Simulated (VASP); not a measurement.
# MgTe (Fm-3m): band edges, masses and strain, part 4 of 8

Aim: the gap of MgTe, the masses at its band edges and their response to strain. The start is a computed cell from the Materials Project.

VASP 6.6.1, plane waves and PAW; the level of theory is named at each step.

So far, least gap on mesh and path (eV): step 3 (bands on a dense mesh, LDA) 0.338; step 5 (bands with spin-orbit coupling, LDA, spin-orbit coupling) 0.0533.

## 7. Dielectric tensor, Born charges and zone-centre modes

This step: LDA; plane waves and PAW (Mg, Te) (VASP 6.6.1).

Perturbation theory gives the screening, the Born charges and the zone-centre modes; it wants a tight threshold.

INCAR reads:

```
SYSTEM = MgTe
PREC = Accurate
ENCUT = 400
EDIFF = 1E-08
NELM = 100
ISMEAR = 0
SIGMA = 0.02
LREAL = .FALSE.
ALGO = Normal
GGA = CA
NBANDS = 10
LORBIT = 11
LWAVE = .FALSE.
LCHARG = .FALSE.
KPAR = 4
IBRION = 8
LEPSILON = .TRUE.
```

POSCAR reads:

```
MgTe
1.0
    0.0000000000      2.9723950000      2.9723950000
    2.9723950000      0.0000000000      2.9723950000
    2.9723950000      2.9723950000      0.0000000000
Mg Te
1 1
Direct
    0.0000000000      0.0000000000      0.0000000000
    0.5000000000      0.5000000000      0.5000000000
```

KPOINTS reads:

```
Automatic mesh
0
Gamma
12 12 12
0 0 0
```

PAW data sets: Mg and Te (LDA family, release 64).

Started as:

```sh
$ mpirun -np 4 vasp_std
```

The program printed:

```text
[... set-up lines as in an earlier step ...]
 entering main loop
       N       E                     dE             d eps       ncg     rms          rms(c)
DAV:   1     0.168337829574E+02    0.16834E+02   -0.26924E+03  1448   0.491E+02
DAV:   2    -0.653263695753E+01   -0.23366E+02   -0.22376E+02  1830   0.786E+01
DAV:   3    -0.754302580671E+01   -0.10104E+01   -0.10090E+01  1772   0.186E+01
DAV:   4    -0.755330817888E+01   -0.10282E-01   -0.10282E-01  1814   0.227E+00
DAV:   5    -0.755347354079E+01   -0.16536E-03   -0.16536E-03  1764   0.249E-01    0.330E+00
DAV:   6    -0.735853545806E+01    0.19494E+00   -0.29677E-01  1526   0.201E+00    0.216E+00
DAV:   7    -0.731305715395E+01    0.45478E-01   -0.18518E-01  1636   0.163E+00    0.816E-01
DAV:   8    -0.731071913282E+01    0.23380E-02   -0.83617E-03  1596   0.489E-01    0.233E-01
DAV:   9    -0.731064722830E+01    0.71905E-04   -0.43132E-04  1750   0.119E-01    0.651E-02
DAV:  10    -0.731064179953E+01    0.54288E-05   -0.25740E-05  1618   0.257E-02    0.308E-02
DAV:  11    -0.731064080508E+01    0.99445E-06   -0.62131E-06  1666   0.112E-02    0.153E-02
DAV:  12    -0.731064070080E+01    0.10428E-06   -0.24161E-07  1648   0.275E-03    0.676E-03
DAV:  13    -0.731064067859E+01    0.22213E-07   -0.79376E-08  1634   0.118E-03    0.354E-04
DAV:  14    -0.731064067886E+01   -0.26353E-09   -0.14842E-09   876   0.267E-04
   1 F= -.73106407E+01 E0= -.73106407E+01  d E =-.372968E-23
 Linear response reoptimize wavefunctions to high precision
DAV:   1    -0.731064067873E+01    0.12267E-09   -0.42804E-10   980   0.124E-04
DAV:   2    -0.731064067874E+01   -0.75602E-11   -0.44821E-11   850   0.532E-05
 Linear response G [H, r] |phi>, progress :
  Direction:   1
       N       E                     dE             d eps       ncg     rms
RMM:   1    -0.481208028231E+02   -0.48121E+02    0.55732E+01  3528   0.418E+01
RMM:   2    -0.400489660567E+02    0.80718E+01   -0.37002E+00  2444   0.988E+00
RMM:   3    -0.400534062668E+02   -0.44402E-02   -0.80086E-02  2391   0.173E+00
RMM:   4    -0.400543326469E+02   -0.92638E-03   -0.17566E-03  2470   0.271E-01
RMM:   5    -0.400543862559E+02   -0.53609E-04   -0.89623E-05  2525   0.544E-02
RMM:   6    -0.400543863621E+02   -0.10621E-06   -0.12637E-06  2548   0.106E-02
RMM:   7    -0.400543869614E+02   -0.59925E-06   -0.38699E-05  2568   0.244E-03
RMM:   8    -0.400543878541E+02   -0.89274E-06   -0.46082E-05  2577   0.678E-04
RMM:   9    -0.400543869580E+02    0.89618E-06    0.61825E-05  2366   0.353E-04
RMM:  10    -0.400543866395E+02    0.31841E-06    0.11613E-04  1830   0.279E-04
RMM:  11    -0.400543864803E+02    0.15925E-06    0.10909E-05  1486   0.273E-04
RMM:  12    -0.400543865814E+02   -0.10111E-06   -0.54085E-06  1309   0.272E-04
RMM:  13    -0.400543865738E+02    0.75579E-08   -0.19717E-05  1157   0.270E-04
 Linear response G [H, r] |phi>, progress :
  Direction:   2
       N       E                     dE             d eps       ncg     rms
RMM:   1    -0.475335812605E+02   -0.47534E+02    0.25698E+01  3504   0.401E+01
RMM:   2    -0.412414071837E+02    0.62922E+01   -0.33033E+00  2425   0.966E+00
RMM:   3    -0.412804228062E+02   -0.39016E-01   -0.78357E-02  2391   0.179E+00
RMM:   4    -0.412812987447E+02   -0.87594E-03   -0.20897E-03  2482   0.267E-01
RMM:   5    -0.412813255241E+02   -0.26779E-04   -0.79173E-05  2502   0.561E-02
RMM:   6    -0.412813268096E+02   -0.12855E-05    0.14303E-06  2574   0.103E-02
RMM:   7    -0.412813266576E+02    0.15200E-06    0.60217E-05  2560   0.246E-03
RMM:   8    -0.412813268208E+02   -0.16318E-06    0.73852E-05  2611   0.707E-04
RMM:   9    -0.412813267059E+02    0.11486E-06   -0.47383E-05  2436   0.383E-04
RMM:  10    -0.412813266905E+02    0.15406E-07   -0.14553E-05  1791   0.316E-04
RMM:  11    -0.412813267873E+02   -0.96817E-07   -0.17853E-05  1490   0.311E-04
RMM:  12    -0.412813268262E+02   -0.38886E-07   -0.19910E-05  1308   0.308E-04
RMM:  13    -0.412813267676E+02    0.58636E-07   -0.96891E-07  1147   0.306E-04
 Linear response G [H, r] |phi>, progress :
  Direction:   3
       N       E                     dE             d eps       ncg     rms
RMM:   1    -0.304970032215E+02   -0.30497E+02    0.21558E+02  3245   0.404E+01
RMM:   2    -0.278925812786E+02    0.26044E+01   -0.28156E+00  2420   0.879E+00
RMM:   3    -0.278955920063E+02   -0.30107E-02   -0.66460E-02  2362   0.144E+00
RMM:   4    -0.278956677030E+02   -0.75697E-04   -0.14988E-03  2433   0.230E-01
RMM:   5    -0.278956852809E+02   -0.17578E-04   -0.59379E-05  2474   0.446E-02
RMM:   6    -0.278956859651E+02   -0.68417E-06   -0.29344E-06  2500   0.928E-03
RMM:   7    -0.278956860052E+02   -0.40195E-07    0.65663E-07  2436   0.220E-03
RMM:   8    -0.278956860105E+02   -0.52150E-08    0.24545E-06  2391   0.701E-04
RMM:   9    -0.278956859901E+02    0.20348E-07   -0.16371E-05  2210   0.390E-04
RMM:  10    -0.278956861203E+02   -0.13021E-06   -0.82411E-06  1727   0.326E-04
RMM:  11    -0.278956861111E+02    0.91863E-08   -0.44184E-06  1462   0.320E-04
RMM:  12    -0.278956861120E+02   -0.85453E-09   -0.11193E-05  1217   0.318E-04
RMM:  13    -0.278956861114E+02    0.57730E-09   -0.13478E-05  1068   0.318E-04
 Linear response to external field (no local field effect), progress :
  Direction:   1
       N       E                     dE             d eps       ncg     rms          rms(c)
RMM:   1    -0.157712225170E+01   -0.15771E+01   -0.63793E+00  3212   0.350E+00
RMM:   2    -0.160747182324E+01   -0.30350E-01   -0.24118E-02  2409   0.688E-01
RMM:   3    -0.160773980321E+01   -0.26798E-03   -0.48094E-04  2391   0.107E-01
RMM:   4    -0.160774513812E+01   -0.53349E-05   -0.16481E-05  2489   0.174E-02
RMM:   5    -0.160774526627E+01   -0.12815E-06   -0.66129E-07  2472   0.368E-03
RMM:   6    -0.160774527223E+01   -0.59513E-08   -0.20647E-08  2458   0.706E-04
 change of polarisation eV/A/(eV/A) component  1 :     3.215     1.738     0.271
 dielectric tensor                  component  1 :    12.078     5.988     0.934
 Linear response to external field (no local field effect), progress :
  Direction:   2
       N       E                     dE             d eps       ncg     rms          rms(c)
RMM:   1    -0.159777612350E+01   -0.15978E+01   -0.64091E+00  3200   0.344E+00
RMM:   2    -0.162680492578E+01   -0.29029E-01   -0.27307E-02  2391   0.711E-01
RMM:   3    -0.162711059696E+01   -0.30567E-03   -0.53958E-04  2379   0.114E-01
RMM:   4    -0.162711730494E+01   -0.67080E-05   -0.18672E-05  2487   0.180E-02
RMM:   5    -0.162711744825E+01   -0.14331E-06   -0.73302E-07  2492   0.391E-03
RMM:   6    -0.162711745630E+01   -0.80469E-08   -0.29357E-08  2464   0.729E-04
 change of polarisation eV/A/(eV/A) component  2 :     1.738     3.254    -0.171
 dielectric tensor                  component  2 :     5.988    12.212    -0.587
 Linear response to external field (no local field effect), progress :
  Direction:   3
       N       E                     dE             d eps       ncg     rms          rms(c)
RMM:   1    -0.663886425157E+00   -0.66389E+00   -0.20859E+00  3132   0.247E+00
RMM:   2    -0.671297745395E+00   -0.74113E-02   -0.12023E-02  2360   0.492E-01
RMM:   3    -0.671429118201E+00   -0.13137E-03   -0.24526E-04  2358   0.767E-02
RMM:   4    -0.671431514662E+00   -0.23965E-05   -0.91519E-06  2457   0.112E-02
RMM:   5    -0.671431543819E+00   -0.29157E-07   -0.32430E-07  2415   0.265E-03
RMM:   6    -0.671431547976E+00   -0.41574E-08   -0.24946E-08  2281   0.442E-04
 change of polarisation eV/A/(eV/A) component  3 :     0.271    -0.171     1.343
 dielectric tensor                  component  3 :     0.934    -0.587     5.626
 Linear response to external field, progress :
  Direction:   1
       N       E                     dE             d eps       ncg     rms          rms(c)
RMM:   1    -0.128019980866E+01   -0.12802E+01   -0.49641E+00  7135   0.313E+00
RMM:   2    -0.130185359635E+01   -0.21654E-01   -0.21163E-02  5339   0.626E-01    0.223E+00
RMM:   3    -0.121413200507E+01    0.87722E-01   -0.59643E-02  5124   0.102E+00    0.113E+00
RMM:   4    -0.124035060551E+01   -0.26219E-01   -0.51338E-02  5298   0.978E-01    0.172E-01
RMM:   5    -0.125709711434E+01   -0.16747E-01   -0.12972E-03  5413   0.212E-01    0.554E-02
RMM:   6    -0.125699130509E+01    0.10581E-03   -0.24728E-05  5576   0.304E-02    0.329E-02
RMM:   7    -0.125767798753E+01   -0.68668E-03   -0.10803E-05  5585   0.162E-02    0.630E-03
RMM:   8    -0.125769712344E+01   -0.19136E-04   -0.16127E-07  5741   0.288E-03    0.175E-03
RMM:   9    -0.125771709048E+01   -0.19967E-04    0.32916E-07  5773   0.716E-04    0.192E-04
RMM:  10    -0.125771131252E+01    0.57780E-05    0.10270E-06  5477   0.128E-04    0.835E-05
RMM:  11    -0.125771080120E+01    0.51132E-06    0.15099E-07  3472   0.438E-05    0.122E-05
RMM:  12    -0.125771068424E+01    0.11697E-06    0.19454E-07  2283   0.415E-05    0.382E-06
 change of polarisation eV/A/(eV/A) component  1 :     2.330     1.029     0.304
 dielectric tensor                  component  1 :     9.027     3.546     1.046
 Linear response to external field, progress :
  Direction:   2
       N       E                     dE             d eps       ncg     rms          rms(c)
RMM:   1    -0.127929723689E+01   -0.12793E+01   -0.49551E+00  7165   0.314E+00
RMM:   2    -0.130186010955E+01   -0.22563E-01   -0.21120E-02  5351   0.631E-01    0.223E+00
RMM:   3    -0.121413542591E+01    0.87725E-01   -0.59670E-02  5129   0.102E+00    0.113E+00
RMM:   4    -0.124035708733E+01   -0.26222E-01   -0.51382E-02  5298   0.979E-01    0.172E-01
RMM:   5    -0.125708705510E+01   -0.16730E-01   -0.12990E-03  5415   0.212E-01    0.551E-02
RMM:   6    -0.125698411882E+01    0.10294E-03   -0.25235E-05  5573   0.306E-02    0.323E-02
RMM:   7    -0.125767700253E+01   -0.69288E-03   -0.10320E-05  5595   0.159E-02    0.612E-03
RMM:   8    -0.125769672885E+01   -0.19726E-04   -0.21513E-07  5739   0.284E-03    0.163E-03
RMM:   9    -0.125771713515E+01   -0.20406E-04    0.46416E-08  5794   0.714E-04    0.193E-04
RMM:  10    -0.125771149744E+01    0.56377E-05   -0.95058E-08  5478   0.128E-04    0.781E-05
RMM:  11    -0.125771101169E+01    0.48576E-06   -0.14256E-07  3472   0.435E-05    0.124E-05
RMM:  12    -0.125771090164E+01    0.11005E-06   -0.20920E-07  2311   0.411E-05    0.391E-06
 change of polarisation eV/A/(eV/A) component  2 :     0.965     2.330     0.099
 dielectric tensor                  component  2 :     3.323     9.027     0.342
 Linear response to external field, progress :
  Direction:   3
       N       E                     dE             d eps       ncg     rms          rms(c)
RMM:   1    -0.127928782898E+01   -0.12793E+01   -0.49550E+00  7165   0.314E+00
RMM:   2    -0.130185973137E+01   -0.22572E-01   -0.21154E-02  5353   0.631E-01    0.223E+00
RMM:   3    -0.121413460380E+01    0.87725E-01   -0.59656E-02  5129   0.102E+00    0.113E+00
RMM:   4    -0.124035656216E+01   -0.26222E-01   -0.51372E-02  5297   0.979E-01    0.172E-01
RMM:   5    -0.125708717011E+01   -0.16731E-01   -0.12986E-03  5417   0.212E-01    0.551E-02
RMM:   6    -0.125698404443E+01    0.10313E-03   -0.25218E-05  5565   0.306E-02    0.324E-02
RMM:   7    -0.125767695492E+01   -0.69291E-03   -0.10338E-05  5596   0.159E-02    0.611E-03
RMM:   8    -0.125769663331E+01   -0.19678E-04   -0.28290E-07  5739   0.284E-03    0.163E-03
RMM:   9    -0.125771703959E+01   -0.20406E-04   -0.28181E-07  5794   0.713E-04    0.193E-04
RMM:  10    -0.125771140617E+01    0.56334E-05   -0.90422E-07  5485   0.128E-04    0.782E-05
RMM:  11    -0.125771091396E+01    0.49222E-06   -0.99608E-08  3474   0.434E-05    0.124E-05
RMM:  12    -0.125771080374E+01    0.11021E-06   -0.24344E-07  2295   0.411E-05    0.394E-06
 change of polarisation eV/A/(eV/A) component  3 :     0.229     0.811     2.330
 dielectric tensor                  component  3 :     0.791     2.795     9.027
 Linear response DOF=           2
 Linear response progress:
  Degree of freedom:   1/  2
       N       E                     dE             d eps       ncg     rms          rms(c)
RMM:   1    -0.212839205279E-02   -0.21284E-02   -0.69528E-04  6338   0.304E-01
RMM:   2    -0.202830587940E-02    0.10009E-03   -0.83883E-05  5155   0.575E-02    0.427E-02
RMM:   3    -0.201290227335E-02    0.15404E-04   -0.10258E-05  5257   0.162E-02    0.244E-02
RMM:   4    -0.201559786944E-02   -0.26956E-05   -0.79384E-06  5131   0.137E-02    0.340E-03
RMM:   5    -0.200907546031E-02    0.65224E-05   -0.28630E-07  5392   0.320E-03    0.700E-04
RMM:   6    -0.200732944152E-02    0.17460E-05   -0.66197E-09  5436   0.592E-04    0.321E-04
RMM:   7    -0.200681224783E-02    0.51719E-06   -0.19409E-09  5529   0.224E-04    0.450E-05
RMM:   8    -0.200686829082E-02   -0.56043E-07   -0.50483E-11  5670   0.315E-05    0.183E-05
RMM:   9    -0.200687998255E-02   -0.11692E-07   -0.28111E-11  5776   0.960E-06    0.308E-06
RMM:  10    -0.200688108009E-02   -0.10975E-08   -0.15348E-11  4765   0.378E-06    0.975E-07
 first order change of Fermi-energy  -0.26710E-04
 force on displaced ion       1 direction 1 :  -1.364   0.000   0.000
 Born effective charge ion    1 direction 1 :   2.736   0.000   0.000
 Linear response progress:
  Degree of freedom:   2/  2
       N       E                     dE             d eps       ncg     rms          rms(c)
RMM:   1    -0.477596862966E-01   -0.47760E-01    0.72443E-02  6919   0.106E+00
RMM:   2    -0.486643425773E-01   -0.90466E-03   -0.10910E-03  5283   0.217E-01    0.686E-02
RMM:   3    -0.489031118608E-01   -0.23877E-03   -0.10233E-04  5271   0.512E-02    0.405E-02
RMM:   4    -0.492967829027E-01   -0.39367E-03   -0.50692E-05  5221   0.336E-02    0.705E-03
RMM:   5    -0.493145557386E-01   -0.17773E-04   -0.78572E-07  5409   0.572E-03    0.567E-03
RMM:   6    -0.493181437352E-01   -0.35880E-05   -0.17835E-07  5220   0.225E-03    0.616E-04
RMM:   7    -0.493234245634E-01   -0.52808E-05   -0.10150E-08  5681   0.590E-04    0.208E-04
RMM:   8    -0.493231357303E-01    0.28883E-06   -0.10745E-10  5358   0.156E-04    0.738E-05
RMM:   9    -0.493228896054E-01    0.24612E-06   -0.17221E-09  5825   0.458E-05    0.305E-05
RMM:  10    -0.493229100362E-01   -0.20431E-07   -0.45729E-09  5928   0.180E-05    0.110E-05
RMM:  11    -0.493229097079E-01    0.32823E-09    0.42017E-09  5432   0.111E-05    0.460E-06
 first order change of Fermi-energy   0.92820E-03
 force on displaced ion       2 direction 1 :  -1.361   0.000   0.000
 Born effective charge ion    2 direction 1 :  -2.741   0.000   0.000
 Born effective charges drift removed
 Linear response finished
```

Wall time 2.2 min (4 MPI ranks of Intel Xeon Platinum 8259CL at 2.50GHz (Skylake/Cascade Lake), shared host); peak memory 1.1 GiB; 7.7 min of CPU time.

From OUTCAR (step 7):

```text
   k-points           NKPTS =     72   k-points in BZ     NKDIM =     72   number of bands    NBANDS=     10

   NELECT =       8.0000    total number of electrons

  Total       -0.8374731     -0.8374731     -0.8374731      0.0000000      0.0000000      0.0000000
  in kB      -25.5465289    -25.5465289    -25.5465289      0.0000000      0.0000000      0.0000000
  external PRESSURE =     -25.5465289 kB  Pullay stress =       0.0000000 kB

 MACROSCOPIC STATIC DIELECTRIC TENSOR (including local field effects in DFT)
 ------------------------------------------------------
           9.026896     0.000000    -0.000000
           0.000000     9.026896    -0.000000
           0.000000     0.000000     9.026896
 ------------------------------------------------------

 PIEZOELECTRIC TENSOR (including local field effects)  for field in x, y, z        (C/m^2)
          XX          YY          ZZ          XY          YZ          ZX
  --------------------------------------------------------------------------------
  x     0.00000     0.00000     0.00000     0.00000     0.00000     0.00000
  y     0.00000     0.00000     0.00000     0.00000     0.00000     0.00000
  z     0.00000     0.00000     0.00000     0.00000     0.00000     0.00000

 BORN EFFECTIVE CHARGES (including local field effects) (in |e|, cummulative output)
 ---------------------------------------------------------------------------------
 ion    1
    1     2.73843    -0.00000     0.00000
    2    -0.00000     2.73843     0.00000
    3     0.00000     0.00000     2.73843
 ion    2
    1    -2.73843     0.00000    -0.00000
    2     0.00000    -2.73843    -0.00000
    3    -0.00000    -0.00000    -2.73843

 Eigenvectors and eigenvalues of the dynamical matrix
 ----------------------------------------------------

   1 f  =    4.039910 THz    25.383504 2PiTHz  134.756898 cm-1    16.707718 meV
             X         Y         Z           dx          dy          dz
      0.000000  0.000000  0.000000     0.000000    0.916650    0.000000
      2.972395  2.972395  2.972395     0.000000   -0.399691    0.000000

   2 f  =    4.039910 THz    25.383504 2PiTHz  134.756898 cm-1    16.707718 meV
             X         Y         Z           dx          dy          dz
      0.000000  0.000000  0.000000     0.916650    0.000000    0.000000
      2.972395  2.972395  2.972395    -0.399691    0.000000    0.000000

   3 f  =    4.039910 THz    25.383504 2PiTHz  134.756898 cm-1    16.707718 meV
             X         Y         Z           dx          dy          dz
      0.000000  0.000000  0.000000     0.000000    0.000000    0.916650
      2.972395  2.972395  2.972395     0.000000    0.000000   -0.399691

   4 f/i=    0.001370 THz     0.008607 2PiTHz    0.045693 cm-1     0.005665 meV
             X         Y         Z           dx          dy          dz
      0.000000  0.000000  0.000000    -0.399691    0.000000    0.000000
      2.972395  2.972395  2.972395    -0.916650    0.000000    0.000000

   5 f/i=    0.001370 THz     0.008607 2PiTHz    0.045693 cm-1     0.005665 meV
             X         Y         Z           dx          dy          dz
      0.000000  0.000000  0.000000     0.000000    0.000000   -0.399691
      2.972395  2.972395  2.972395     0.000000    0.000000   -0.916650

   6 f/i=    0.001370 THz     0.008607 2PiTHz    0.045693 cm-1     0.005665 meV
             X         Y         Z           dx          dy          dz
      0.000000  0.000000  0.000000     0.000000   -0.399691    0.000000
      2.972395  2.972395  2.972395     0.000000   -0.916650    0.000000

 MACROSCOPIC STATIC DIELECTRIC TENSOR IONIC CONTRIBUTION
 ------------------------------------------------------
          18.961678     0.000000     0.000000
           0.000000    18.961678     0.000000
           0.000000     0.000000    18.961678
 ------------------------------------------------------

 ELASTIC MODULI CONTR FROM IONIC RELAXATION (kBar)
 Direction    XX          YY          ZZ          XY          YZ          ZX
 --------------------------------------------------------------------------------
 XX           0.0000      0.0000      0.0000      0.0000      0.0000      0.0000
 YY           0.0000      0.0000      0.0000      0.0000      0.0000      0.0000
 ZZ           0.0000      0.0000      0.0000      0.0000      0.0000      0.0000
 XY           0.0000      0.0000      0.0000      0.0000      0.0000      0.0000
 YZ           0.0000      0.0000      0.0000      0.0000      0.0000      0.0000
 ZX           0.0000      0.0000      0.0000      0.0000      0.0000      0.0000
 --------------------------------------------------------------------------------

 PIEZOELECTRIC TENSOR IONIC CONTR  for field in x, y, z        (C/m^2)
          XX          YY          ZZ          XY          YZ          ZX
  --------------------------------------------------------------------------------
  x     0.00000     0.00000     0.00000     0.00000     0.00000     0.00000
  y     0.00000     0.00000     0.00000     0.00000     0.00000     0.00000
  z     0.00000     0.00000     0.00000     0.00000     0.00000     0.00000

[... 8 parts as in an earlier step ...]

[... 3 further parts left out ...]
```

Energies printed during the response cycles are not total energies of the cell. The dielectric response converges more slowly with the mesh than energies do, so tensor and charges may still move on a finer one.

Numbers from this step:

| Quantity | Value |
| --- | --- |
| bands | 10 |
| irreducible k-points | 72 |
| pressure of the cell | -2.555 GPa |
| largest force of the cell | 0 eV/Å |
| Fermi energy | 4.554 eV |
| valence top at k | -0.08333, 0.08333, 0 |
| gap on the k-mesh | 0.3388 eV |

Electronic dielectric tensor with local fields:

```
9.03 0.00 0.00
0.00 9.03 0.00
0.00 0.00 9.03
```

Ionic part of the static dielectric tensor:

```
18.96  0.00  0.00
 0.00 18.96  0.00
 0.00  0.00 18.96
```

Born effective charge (e), principal values of the symmetric part by kind of site:

| atom | atoms with these values | low | middle | high | mean |
| --- | --- | --- | --- | --- | --- |
| Mg1 | 1 | 2.74 | 2.74 | 2.74 | 2.74 |
| Te2 | 1 | -2.74 | -2.74 | -2.74 | -2.74 |

In full for Te2:

```
-2.74  0.00  0.00
 0.00 -2.74  0.00
 0.00  0.00 -2.74
```

Infrared lines, with heights relative to the strongest:

| position (cm⁻¹) | lines merged | squared mode dipole, relative |
| --- | --- | --- |
| 135 | 3 | 100 |

(Continued in part 5 of 8.)

[Lines on the potential files, build, host, timing and source positions are cut from VASP's logs without a mark.]

[Logs are printed without paths, hosts, clocks, repeated set-up lines and the standing remarks that a program may print on its own settings, such as how far it seeks lower states.]

[Hosts, paths, dates, database ids (printed as entryN), source tags and the programs' standing remarks are cut or masked in the printed files.]

[In band tables of VASP the shares of atoms and orbitals are scaled to a sum of 1 inside the atoms' spheres.]

[Gaps and slopes under strain along one axis are those of the sampled path and mesh points; where strain splits equal valleys, another of them can be the edge.]
